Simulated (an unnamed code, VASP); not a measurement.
**TaP: VASP beside the unnamed code**

Aim: how closely do two programs agree when they are given the same cell, functional and k mesh? The cell is taken from a series of runs on this material, whose earlier steps may have relaxed, scaled, displaced or heated it; both programs get it as it stands.

Main program and level: unnamed code; plane waves, with VASP 6.6.1 beside it; PBEsol.

### Step 1. Set-up

It takes space group I4_1md (No. 109, tetragonal). Conventional cell: a = 3.310 Å, b = 3.310 Å, c = 11.276 Å, α = 90.00°, β = 90.00°, γ = 90.00°. Ta has 6 P at 2.51 to 2.52 Å nearest. Nearest to P lie 6 Ta at 2.51 to 2.52 Å. Farther neighbours are not listed.

### Step 2. VASP: relaxation of cell and atoms, PBEsol

The relaxed volume is the usual yardstick between codes: in a stiff, nearly cubic crystal its relative difference is about their pressure difference at one cell divided by the bulk modulus.

Lines of VASP's logs that name or quote its potential files are left out.

Input file INCAR:

```
SYSTEM = TaP
PREC = Accurate
ENCUT = 500
EDIFF = 1E-07
NELM = 120
ISMEAR = 1
SIGMA = 0.2
LREAL = .FALSE.
ALGO = Normal
GGA = PS
NBANDS = 22
LASPH = .TRUE.
LORBIT = 11
LWAVE = .FALSE.
LCHARG = .FALSE.
ISIF = 3
IBRION = 2
NSW = 80
EDIFFG = -0.005
GGA_COMPAT = .FALSE.
NELMIN = 4
KPAR = 2
```

Input file POSCAR:

```
TaP
1.0
   -1.6551050000      1.6551050000      5.6378240000
    1.6551050000     -1.6551050000      5.6378240000
    1.6551050000      1.6551050000     -5.6378240000
Ta P
2 2
Direct
    0.7493791044      0.2493791044      0.5000000000
    0.9993790157      0.9993790157      0.0000000000
    0.1666228850      0.6666228850      0.5000000000
    0.4166228850      0.4166228850      0.0000000000
```

Input file KPOINTS:

```
Automatic mesh
0
Gamma
22 22 22
0 0 0
```

PAW data sets: Ta_pv and P (PBE family, release 64).

Command:

```sh
mpirun -np 2 vasp_std
```

Numbers of over 12 decimals in the logs are rounded to 6 here.

Output:

```text
[banner, memory and clock lines left out]
running    2 mpi-ranks, on    1 nodes
 distrk:  each k-point on    1 cores,    2 groups
 distr:  one band on    1 cores,    1 groups

 POSCAR found type information on POSCAR TaP
 POSCAR found :  2 types and       4 ions
|                                                                             |
|               ----> ADVICE to this user running VASP <----                  |
|                                                                             |
|     You enforced a specific xc type in the INCAR file but a different       |
|     [... a line on the potential file left out ...]
|     I HOPE YOU KNOW WHAT YOU ARE DOING!                                     |
|                                                                             |

 LDA part: xc-table for (Slater+PW92), standard interpolation
 POSCAR, INCAR and KPOINTS ok, starting setup
 FFT: planning ... GRIDC
 FFT: planning ... GRID_SOFT
 FFT: planning ... GRID
 WAVECAR not read
 entering main loop
       N       E                     dE             d eps       ncg     rms          rms(c)
DAV:   1     0.231741714328E+03    0.23174E+03   -0.16363E+04 36768   0.138E+03
DAV:   2    -0.323479293640E+02   -0.26409E+03   -0.25365E+03 42434   0.372E+02
DAV:   3    -0.425558106054E+02   -0.10208E+02   -0.99300E+01 47672   0.656E+01
DAV:   4    -0.427273274435E+02   -0.17152E+00   -0.17085E+00 45224   0.847E+00
DAV:   5    -0.427312487302E+02   -0.39213E-02   -0.39186E-02 47456   0.112E+00    0.265E+01
DAV:   6    -0.408571800491E+02    0.18741E+01   -0.56231E+00 45290   0.149E+01    0.120E+01
DAV:   7    -0.407383165906E+02    0.11886E+00   -0.56003E-01 51402   0.486E+00    0.338E+00
DAV:   8    -0.407183967524E+02    0.19920E-01   -0.49362E-02 44518   0.111E+00    0.268E-01
DAV:   9    -0.407180524189E+02    0.34433E-03   -0.37558E-03 46338   0.328E-01    0.129E-01
DAV:  10    -0.407180194782E+02    0.32941E-04   -0.37191E-04 43902   0.167E-01    0.223E-02
DAV:  11    -0.407180148306E+02    0.46477E-05   -0.18097E-05 46512   0.327E-02    0.176E-02
DAV:  12    -0.407180125990E+02    0.22316E-05   -0.57769E-06 44242   0.187E-02    0.368E-03
DAV:  13    -0.407180125880E+02    0.10982E-07   -0.25791E-07 40476   0.380E-03
   1 F= -.40718013E+02 E0= -.40719018E+02  d E =-.407180E+02
 curvature:   0.00 expect dE= 0.000E+00 dE for cont linesearch  0.000E+00
 trial: gam= 0.00000 g(F)=  0.510E-05 g(S)=  0.313E-03 ort = 0.000E+00 (trialstep = 0.100E+01)
 search vector abs. value=  0.318E-03
 bond charge predicted
       N       E                     dE             d eps       ncg     rms          rms(c)
DAV:   1    -0.407193318575E+02   -0.13193E-02   -0.50689E-02 39144   0.219E+00    0.372E-01
DAV:   2    -0.407181312167E+02    0.12006E-02   -0.24866E-03 39258   0.416E-01    0.144E-01
DAV:   3    -0.407178527533E+02    0.27846E-03   -0.71902E-04 44220   0.211E-01    0.293E-02
DAV:   4    -0.407178394510E+02    0.13302E-04   -0.44337E-05 45850   0.414E-02    0.141E-02
DAV:   5    -0.407178366721E+02    0.27789E-05   -0.12039E-05 44856   0.290E-02    0.127E-02
DAV:   6    -0.407178354887E+02    0.11834E-05   -0.16632E-06 44894   0.869E-03    0.130E-03
DAV:   7    -0.407178356731E+02   -0.18440E-06   -0.72557E-08 30342   0.181E-03    0.114E-03
DAV:   8    -0.407178356535E+02    0.19641E-07   -0.10798E-08 24510   0.709E-04
   2 F= -.40717836E+02 E0= -.40718854E+02  d E =0.176935E-03
 trial-energy change:    0.000177  1 .order    0.000170   -0.000318    0.000659
 step:   0.3168(harm=  0.3258)  dis= 0.00008  next Energy=   -40.718063 (dE=-0.502E-04)
 bond charge predicted
       N       E                     dE             d eps       ncg     rms          rms(c)
DAV:   1    -0.407187498257E+02   -0.91415E-03   -0.23598E-02 38880   0.149E+00    0.254E-01
DAV:   2    -0.407181925265E+02    0.55730E-03   -0.11549E-03 38760   0.284E-01    0.987E-02
DAV:   3    -0.407180644881E+02    0.12804E-03   -0.33710E-04 43752   0.145E-01    0.202E-02
DAV:   4    -0.407180608557E+02    0.36324E-05   -0.20835E-05 45758   0.283E-02    0.960E-03
DAV:   5    -0.407180616636E+02   -0.80791E-06   -0.58275E-06 44828   0.202E-02    0.882E-03
DAV:   6    -0.407180623896E+02   -0.72602E-06   -0.78888E-07 44596   0.600E-03    0.811E-04
DAV:   7    -0.407180622691E+02    0.12052E-06   -0.34575E-08 26832   0.124E-03    0.779E-04
DAV:   8    -0.407180622837E+02   -0.14619E-07   -0.54173E-09 22086   0.494E-04
   3 F= -.40718062E+02 E0= -.40719072E+02  d E =-.496957E-04
 curvature:  -0.16 expect dE=-0.605E-06 dE for cont linesearch -0.223E-07
 trial: gam=-0.00905 g(F)=  0.223E-05 g(S)=  0.148E-05 ort = 0.659E-05 (trialstep = 0.863E+00)
 search vector abs. value=  0.362E-05
 reached required accuracy - stopping structural energy minimisation
```

Parts of OUTCAR (step 2):

```text
ion  position               nearest neighbor table
   1  0.749  0.249  0.500-   4 2.51   4 2.51   3 2.52   3 2.52   3 2.52   3 2.52   2 3.27   2 3.27
                             2 3.27   2 3.27
   2  0.999  0.999  0.000-   3 2.51   3 2.51   4 2.52   4 2.52   4 2.52   4 2.52   1 3.27   1 3.27
                             1 3.27   1 3.27
   3  0.167  0.667  0.500-   2 2.51   2 2.51   1 2.52   1 2.52   1 2.52   1 2.52
   4  0.417  0.417  0.000-   1 2.51   1 2.51   2 2.52   2 2.52   2 2.52   2 2.52

  LATTYP: Found a body centered tetragonal cell.
 ALAT       =     3.3102100000
 C/A-ratio  =     3.4063240701

 Subroutine GETGRP returns: Found  8 space group operations
 (whereof  4 operations were pure point group operations)

The static configuration has the point symmetry C_2v.
 The point group associated with its full space group is C_4v.

 Found    834 irreducible k-points:

   k-points           NKPTS =    834   k-points in BZ     NKDIM =    834   number of bands    NBANDS=     22

   dimension x,y,z NGX =    48 NGY =   48 NGZ =   48
   dimension x,y,z NGXF=    96 NGYF=   96 NGZF=   96

   ENCUT  =  500.0 eV  36.75 Ry    6.06 a.u.  11.13 11.13 11.13*2*pi/ulx,y,z

   NELECT =      32.0000    total number of electrons

 k-points in reciprocal lattice and weights: Automatic mesh
   0.00000000  0.00000000  0.00000000       0.000
   0.04545455 -0.00000000  0.00000000       0.001
   0.09090909 -0.00000000  0.00000000       0.001
   0.13636364 -0.00000000  0.00000000       0.001
   0.18181818 -0.00000000  0.00000000       0.001
   0.22727273 -0.00000000  0.00000000       0.001
   0.27272727  0.00000000  0.00000000       0.001
   0.31818182 -0.00000000  0.00000000       0.001
   0.36363636 -0.00000000  0.00000000       0.001
[...]
-0.45454545 -0.45454545  0.45454545       0.000
   0.50000000  0.50000000  0.50000000       0.000

 average (electrostatic) potential at core
       1 -34.5627       2 -34.5627       3 -80.5731       4 -80.5732

 E-fermi :   7.9357

 k-point     1 :       0.0000    0.0000    0.0000
  band No.  band energies     occupation
    ...
     12       5.3809      2.00000
     13       5.3818      2.00000
     14       5.9359      2.00000
     15       6.3099      2.00000
     16       6.3100      2.00000
     17       8.9659     -0.00000
     18       9.9641     -0.00000
     19      10.5981     -0.00000
     20      11.2440     -0.00000
     21      11.3565     -0.00000
    ...

 k-point     2 :       0.0455   -0.0000    0.0000
  band No.  band energies     occupation
    ...
     12       5.3576      2.00000
     13       5.4663      2.00000
     14       5.8639      2.00000
     15       6.3018      2.00000
     16       6.3631      2.00000
     17       8.9107     -0.00000
     18       9.8725     -0.00000
     19      10.6293     -0.00000
     20      11.0463     -0.00000
     21      11.4552     -0.00000
    ...

 k-point     3 :       0.0909   -0.0000    0.0000
  band No.  band energies     occupation
    ...
     12       5.2921      2.00000
     13       5.5501      2.00000
     14       5.7933      2.00000
     15       6.2690      2.00000
     16       6.4842      2.00000
     17       8.7823     -0.00000
     18       9.6652     -0.00000
     19      10.5567     -0.00000
     20      10.8561     -0.00000
     21      11.5765     -0.00000
    ...

  Total        0.0043530      0.0043530     -0.0092148      0.0000000      0.0000000      0.0000000
  in kB        0.1127775      0.1127775     -0.2387371      0.0000000      0.0000000      0.0000000
  external PRESSURE =      -0.0043940 kB  Pullay stress =       0.0000000 kB

  energy-cutoff  :      500.00
  volume of cell :       61.84
      direct lattice vectors                 reciprocal lattice vectors
    -1.655757208  1.655757208  5.639298943     0.000000000  0.301976641  0.088663503
     1.655757208 -1.655757208  5.639298943     0.301976641  0.000000000  0.088663503
     1.655757208  1.655757208 -5.639298943     0.301976641  0.301976641  0.000000000

 POSITION                                       TOTAL-FORCE (eV/Angst)
 -----------------------------------------------------------------------------------
      0.00000      1.65576      2.81257         0.000000      0.000000     -0.003403
      0.00000      0.00000     11.27152         0.000000      0.000000     -0.003403
      1.65576     -0.00000      1.87935        -0.000000      0.000000      0.003403
      0.00000      0.00000      4.69900         0.000000     -0.000000      0.003403
 -----------------------------------------------------------------------------------
    total drift:                               -0.000001      0.000000      0.000035

  FREE ENERGIE OF THE ION-ELECTRON SYSTEM (eV)
  ---------------------------------------------------
  free  energy   TOTEN  =       -40.7180622837 eV

  energy  without entropy=      -40.7210916900  energy(sigma->0) =      -40.71907209

 reached required accuracy - stopping structural energy minimisation

 total charge
# of ion       s       p       d       tot
------------------------------------------
    1        0.294   6.201   2.450   8.945
    2        0.294   6.201   2.450   8.945
    3        1.008   1.564   0.000   2.572
    4        1.008   1.564   0.000   2.572
--------------------------------------------------
tot          2.604  15.531   4.899  23.034

[... 3 further parts left out ...]
```

The run keeps the 8 symmetry operations of its start, so it cannot find a distortion of lower symmetry.

### Step 3. The unnamed code: relaxation of cell and atoms, PBEsol

The unnamed code runs on its PAW soft_1 files.

The same cell, functional, mesh and smearing now go to the unnamed code, which takes its cutoff from its data sets.

Input file input.yaml:

```yaml
crystal:
  lattice:
    - [-1.6551052354, 1.6551052354, 5.637823505]
    - [1.6551052354, -1.6551052354, 5.637823505]
    - [1.6551052354, 1.6551052354, -5.637823505]
  atoms:
    - { symbol: Ta, position: [0.7493790858, 0.2493790858, 0.5] }
    - { symbol: Ta, position: [0.9993790858, 0.9993790858, 0.0] }
    - { symbol: P, position: [0.1666229042, 0.6666229042, 0.5] }
    - { symbol: P, position: [0.4166229042, 0.4166229042, 0.0] }
kpoints:
  mp_grid: { grid: [22, 22, 22] }
hamiltonian:
  xc: pbesol
  pseudopotentials: { kind: paw, paw: { folder: soft_1 }, xc_functional: pbe }
scf:
  occupations: { method: methfessel_paxton, width: 0.2 }
output:
  forces: true
  stress: true
  eigenvalues: true
relax:
  adjacent_minimum: "off"
  f_tol: 0.001
  max_steps: 60
  cell: { stress_tol: 0.01 }
```

Command:

```sh
dft run input.yaml --threads 4 --pin off --max-ram 8192MiB --backend cpu --events-out ev --progress --plain --runs-dir out
```

Output:

```text
basis.fft_grid_basis auto: the FFT boxes are laid along the combinations [[1, 0, 1], [0, 1, 1], [0, 0, 1]] of the cell's own vectors, 3.310, 3.310 and 6.104 Å long. The dense box has 24×24×45 points. Along the cell's own vectors, as sized, it would have 45×45×45, 3.52 times as many. Of the 8 symmetry operations that the crystal satisfies within crystal.symmetry.tolerance (time reversal apart; of a slab, those that ke [...]
Engine: dft, x86_64-unknown-linux-gnu
Pseudopotentials: kind: paw
Pseudopotential: Ta, paw, valence charge 13, recommended cutoff 420 eV (normal), soft_1/Ta.paw
Pseudopotential: P, paw, valence charge 5, recommended cutoff 420 eV (normal), soft_1/P.paw
Functional definition: PBEsol
  exchange = pbesol_x
  correlation = pbesol_c
Crystal: 4 atoms, lattice volume = 61.776 Å³
Basis set: ecut = 420 eV, 1215 PW (Γ), FFT grids on a1+a3, a2+a3, a3, exchange–correlation on 48×48×90 points (8 copies of the dense FFT grid, shifted against one another)
Bands: 22, of which v1, the nominal top of the filled ones, is band 18 counted from 1 (17 counted from 0)
Symmetry: 8 space group operations
Space group: I41md (ITA 109), of the structure as read, at distance tolerance 4.0e-5 Å
k-points: 834 of 10648 (time reversal used)
Non-local potential: Ta, projectors of the file, l = 0: 3, l = 1: 2, l = 2: 2, l = 3: 1
Non-local potential: P, projectors of the file, l = 0: 2, l = 1: 2, l = 2: 1
PAW form: soft (Blöchl's): semilocal exchange-correlation on the pseudo side does not see the compensation charge
PAW frozen core: Ta, regenerated for the run's functional, and the local potential with it (the file was generated under x = pbe(κ = 0.804, μ = 0.219515), c = pbe(β = 0.066725))
PAW frozen core: P, regenerated for the run's functional, and the local potential with it (the file was generated under x = pbe(κ = 0.804, μ = 0.219515), c = pbe(β = 0.066725))
PAW one-centre angular grid: Ta, 590 points (default); XC on 64 Gauss nodes
PAW one-centre angular grid: P, 110 points (default); XC on 64 Gauss nodes
Initial density: superposition of atomic densities (chi_scale 0.1, normalization cell, long waves kept (reshape's long-wave potential 0.00 eV rms))
Initial wavefunctions: pseudopotential atomic-orbital guess
Functional: x = pbesol(κ = 0.804, μ = 0.123457), c = pbesol(β = 0.046)
SCF iter   1: F=—  HF=-21099.192377 eV  |F-HF|=—  |Δ(HF+E_count)|=         —  Δρ=3.36e-2  dr2=4.97e-1  ethr=3.10e-3  ⟨swp⟩=5.2  Hψ=89315  notcnv=0
[...]
preconditioner: auto → Kerker (q_TF=auto, 2.493 Å⁻¹)  [metal: Δε(μ)=0.009 eV  Ē_g=7.276 eV  σ=0.200 eV  W_gap=0.04  n_scr=12 (ndim 8)  ℏωp=21.1 eV  f_vac=0.000  D(μ)=0.19/eV (n_scr^D=0)]
SCF iter   2: F=—  HF=-21099.034084 eV  |F-HF|=—  |Δ(HF+E_count)|=   7.54e-6  S|Δr|=    0.00e0  Δρ=1.39e-6  dr2=1.41e-9  ethr=8.46e-12  ⟨swp⟩=3.2  Hψ=35454  notcnv=0
SCF iter   3: F=—  HF=-21099.034084 eV  |F-HF|=—  |Δ(HF+E_count)|=  4.18e-10  S|Δr|=    0.00e0  Δρ=2.37e-7  dr2=2.46e-11  ethr=3.92e-12  ⟨swp⟩=2.0  Hψ=24641  notcnv=0
SCF iter   4: F=—  HF=-21099.034084 eV  |F-HF|=—  |Δ(HF+E_count)|=  7.28e-12  S|Δr|=    0.00e0  Δρ=1.12e-7  dr2=4.29e-12  ethr=1.00e-12  ⟨swp⟩=1.0  Hψ=18348  notcnv=0
SCF iter   5: F=-21099.034084 eV  HF=-21099.034084 eV  |F-HF|=7.28e-12  |Δ(HF+E_count)|=    0.00e0  S|Δr|=    0.00e0  Δρ=2.62e-8  dr2=3.54e-13  ethr=1.00e-12  ⟨swp⟩=5.2  Hψ=73590  notcnv=0
SCF 4 converged in 5 iterations: F = -21099.034084 eV  dr2 = 3.54e-13
relax step   4: F+E_penalty+E_count = -21099.03408406 eV  Δ(F+E_penalty+E_count) = +6.609e-7 eV  max|allowed force component| = 3.828e-4 eV/Å  Δτ_max = 0.0000 Å  P = -0.000 GPa  Ω = 61.773 Å³  stress off target by 3.22e-3 GPa  SCF on the basis re-selected at this cell (its energy is not comparable with the rows above)  (5 SCF iters)
basis re-selected at this cell: Δ(F+E_penalty+E_count) = +6.609e-7 eV, ΔP = +0.000 GPa vs the last step (what re-selecting the basis moved, of the pressure what is left beyond the Pulay correction that the steps carried, after the strain that the cell walked since its last selection, with what the two solves' SCF thresholds leave and, on support functions, any second-order correction that the steps lacked; it is no m [...]
SCF converged after 5 iterations
Stability not checked: this state was not tested for a lower state beside it, because cold or Methfessel-Paxton smearing, or corrected tetrahedra, fill the levels in a way that the test cannot read (fill_not_monotonic; see scf.lower_state_search)
Free energy (F): -21099.034084 eV
Harris-Foulkes:  -21099.034084 eV  (|F-HF|=7.28e-12)
Internal energy: -21099.037107 eV  (E = F + TS)
E sigma→0 (E₀):  -21099.034840 eV
Entropy (-TS):   0.003023 eV (0.756 meV/atom)
Fermi energy:    16.165008 eV
Step filling:    the computed levels leave a gap of 0.0056 eV = 0.0 smearing widths at the electron count; against every level under it full and every level over it empty, smearing changes F+E_penalty+E_count by +0.689 meV and its σ→0 estimate by -0.066 meV
--- Per-component energies (eV) ---
  E_band       = -203.842023
  E_kinetic    = 932.741771
  E_local      = -1381.247926  (includes V_loc(G=0)·N_el)
  E_nonlocal   = 47.113011
  E_hartree    = 509.595664
  E_xc         = -787.123338
  E_vxc        = -595.889261  (∫ρ·V_xc dr)
  E_paw        = -17449.458405  (= ΣΔE_a)
  E_vpaw       = -225.751137  (= ΣTr[D̂ρ^β])
  E_aug_tail   = 0.000195  (compensation charges beyond the density's cutoff)
  E_ewald      = -2971.177697
  E_core_change = 0.519618  (= ΣΔE_core)
  E_smearing   = 0.003023  (= −TS)
  E_closure    = -0.000000  (closes the sum)
  Σ components = -21099.034084   (vs F -21099.034084, Δ=0.00e0)
--- Forces (eV/Å), atoms counted from 1 ---
  atom   1  Ta     0.00000000     0.00000000     0.00038274
  atom   2  Ta    -0.00000000    -0.00000000     0.00038274
  atom   3  P      0.00000000     0.00000000    -0.00038277
  atom   4  P     -0.00000000     0.00000000    -0.00038277
  max |Σ_I F_I| component: 5.04e-8 eV/Å
--- Stress (GPa, compression-positive) ---
        0.001094      -0.000000      -0.000000
       -0.000000       0.001094      -0.000000
       -0.000000      -0.000000      -0.003225
  P = ⅓ Tr σ = -0.0003 GPa (-0.003 kbar)
--- Band table (eV; the first three rows and the last of 834) ---
  k-point 0: bands = [... 14 lower, 13.6099, 14.1657, 14.5381, 14.5381, 17.1990, 18.2015, 18.8201, 19.4425]
  k-point 1: bands = [... 14 lower, 13.6477, 14.0397, 14.5201, 14.6448, 17.0807, 18.0101, 18.8897, 19.2061]
  k-point 2: bands = [... 14 lower, 13.3853, 14.0261, 14.6541, 14.8568, 16.7876, 17.5233, 18.9417, 19.1042]
  k-point 833: bands = [... 14 lower, 13.1255, 13.1255, 15.2865, 15.2865, 17.6595, 17.6595, 19.0583, 19.0583]
--- Relaxed structure (3 steps of the walk, 3 accepted, 1 SCFs on fresh bases) ---
  F+E_penalty+E_count = -21099.03408406 eV   max|allowed force component| = 3.828e-4 eV/Å   (the final SCF, on the basis selected at the relaxed cell)
  cell:  # Å, volume = 61.7727 Å³
    - [-1.655172, 1.655172, 5.637032]
    - [1.655172, -1.655172, 5.637032]
    - [1.655172, 1.655172, -5.637032]
  atoms:
    - { symbol: Ta, position: [0.749360, 0.249360, 0.500000] }
    - { symbol: Ta, position: [0.999360, 0.999360, 0] }
    - { symbol: P, position: [0.166642, 0.666642, 0.5] }
    - { symbol: P, position: [0.416642, 0.416642, 0] }
```

Wall time 1.9 min (4 threads of Intel Xeon at 2.70GHz, shared host); peak memory 1.4 GiB.

### Step 4. Comparison

Known differences besides the potentials themselves: the data sets hold 36 valence electrons in the unnamed code (on its PAW soft_1 files) and 32 in VASP; the cutoff is 420 eV in the unnamed code and 500 eV in VASP; the unnamed code makes its cores anew for this functional, VASP keeps those of its PBE data sets; the unnamed code adds a Pulay correction to the stress that steers its cell, VASP none. Total energies have different zeros and are not compared.

The two programs side by side:

| quantity | unnamed code | VASP | difference |
| --- | --- | --- | --- |
| volume (Å³) | 61.77 | 61.84 | -0.11 % |
| edge a after relaxation, in the typed setting (Å) | 6.104 | 6.106 | -0.04 % |

### Step 5. Results

```yaml
difference_in_volume_relaxation_of_cell_and_atoms_pbesol: -0.11 %
```

In words: The difference in volume is -0.11 % (relaxation of cell and atoms, PBEsol), within the 1.2 % picked in this series as the mark of a large difference, as far as the stopping tolerances let one tell. The data sets hold unlike numbers of valence electrons (36 in the unnamed code and 32 in VASP), so part of the differences may come from the potentials. Such differences can come from data sets, numerical settings and the points named under the comparisons, not from the functional's error against experiment.

[Lines on the potential files, build, host, timing and source positions are cut from VASP's logs without a mark.]

[Logs are printed without paths, hosts, clocks, repeated set-up lines and the standing remarks that a program may print on its own settings, such as how far it seeks lower states.]

[Hosts, paths, dates, database ids (printed as entryN), source tags and the programs' standing remarks are cut or masked in the printed files.]

[VASP runs that did not converge can be left out without a line of their own.]
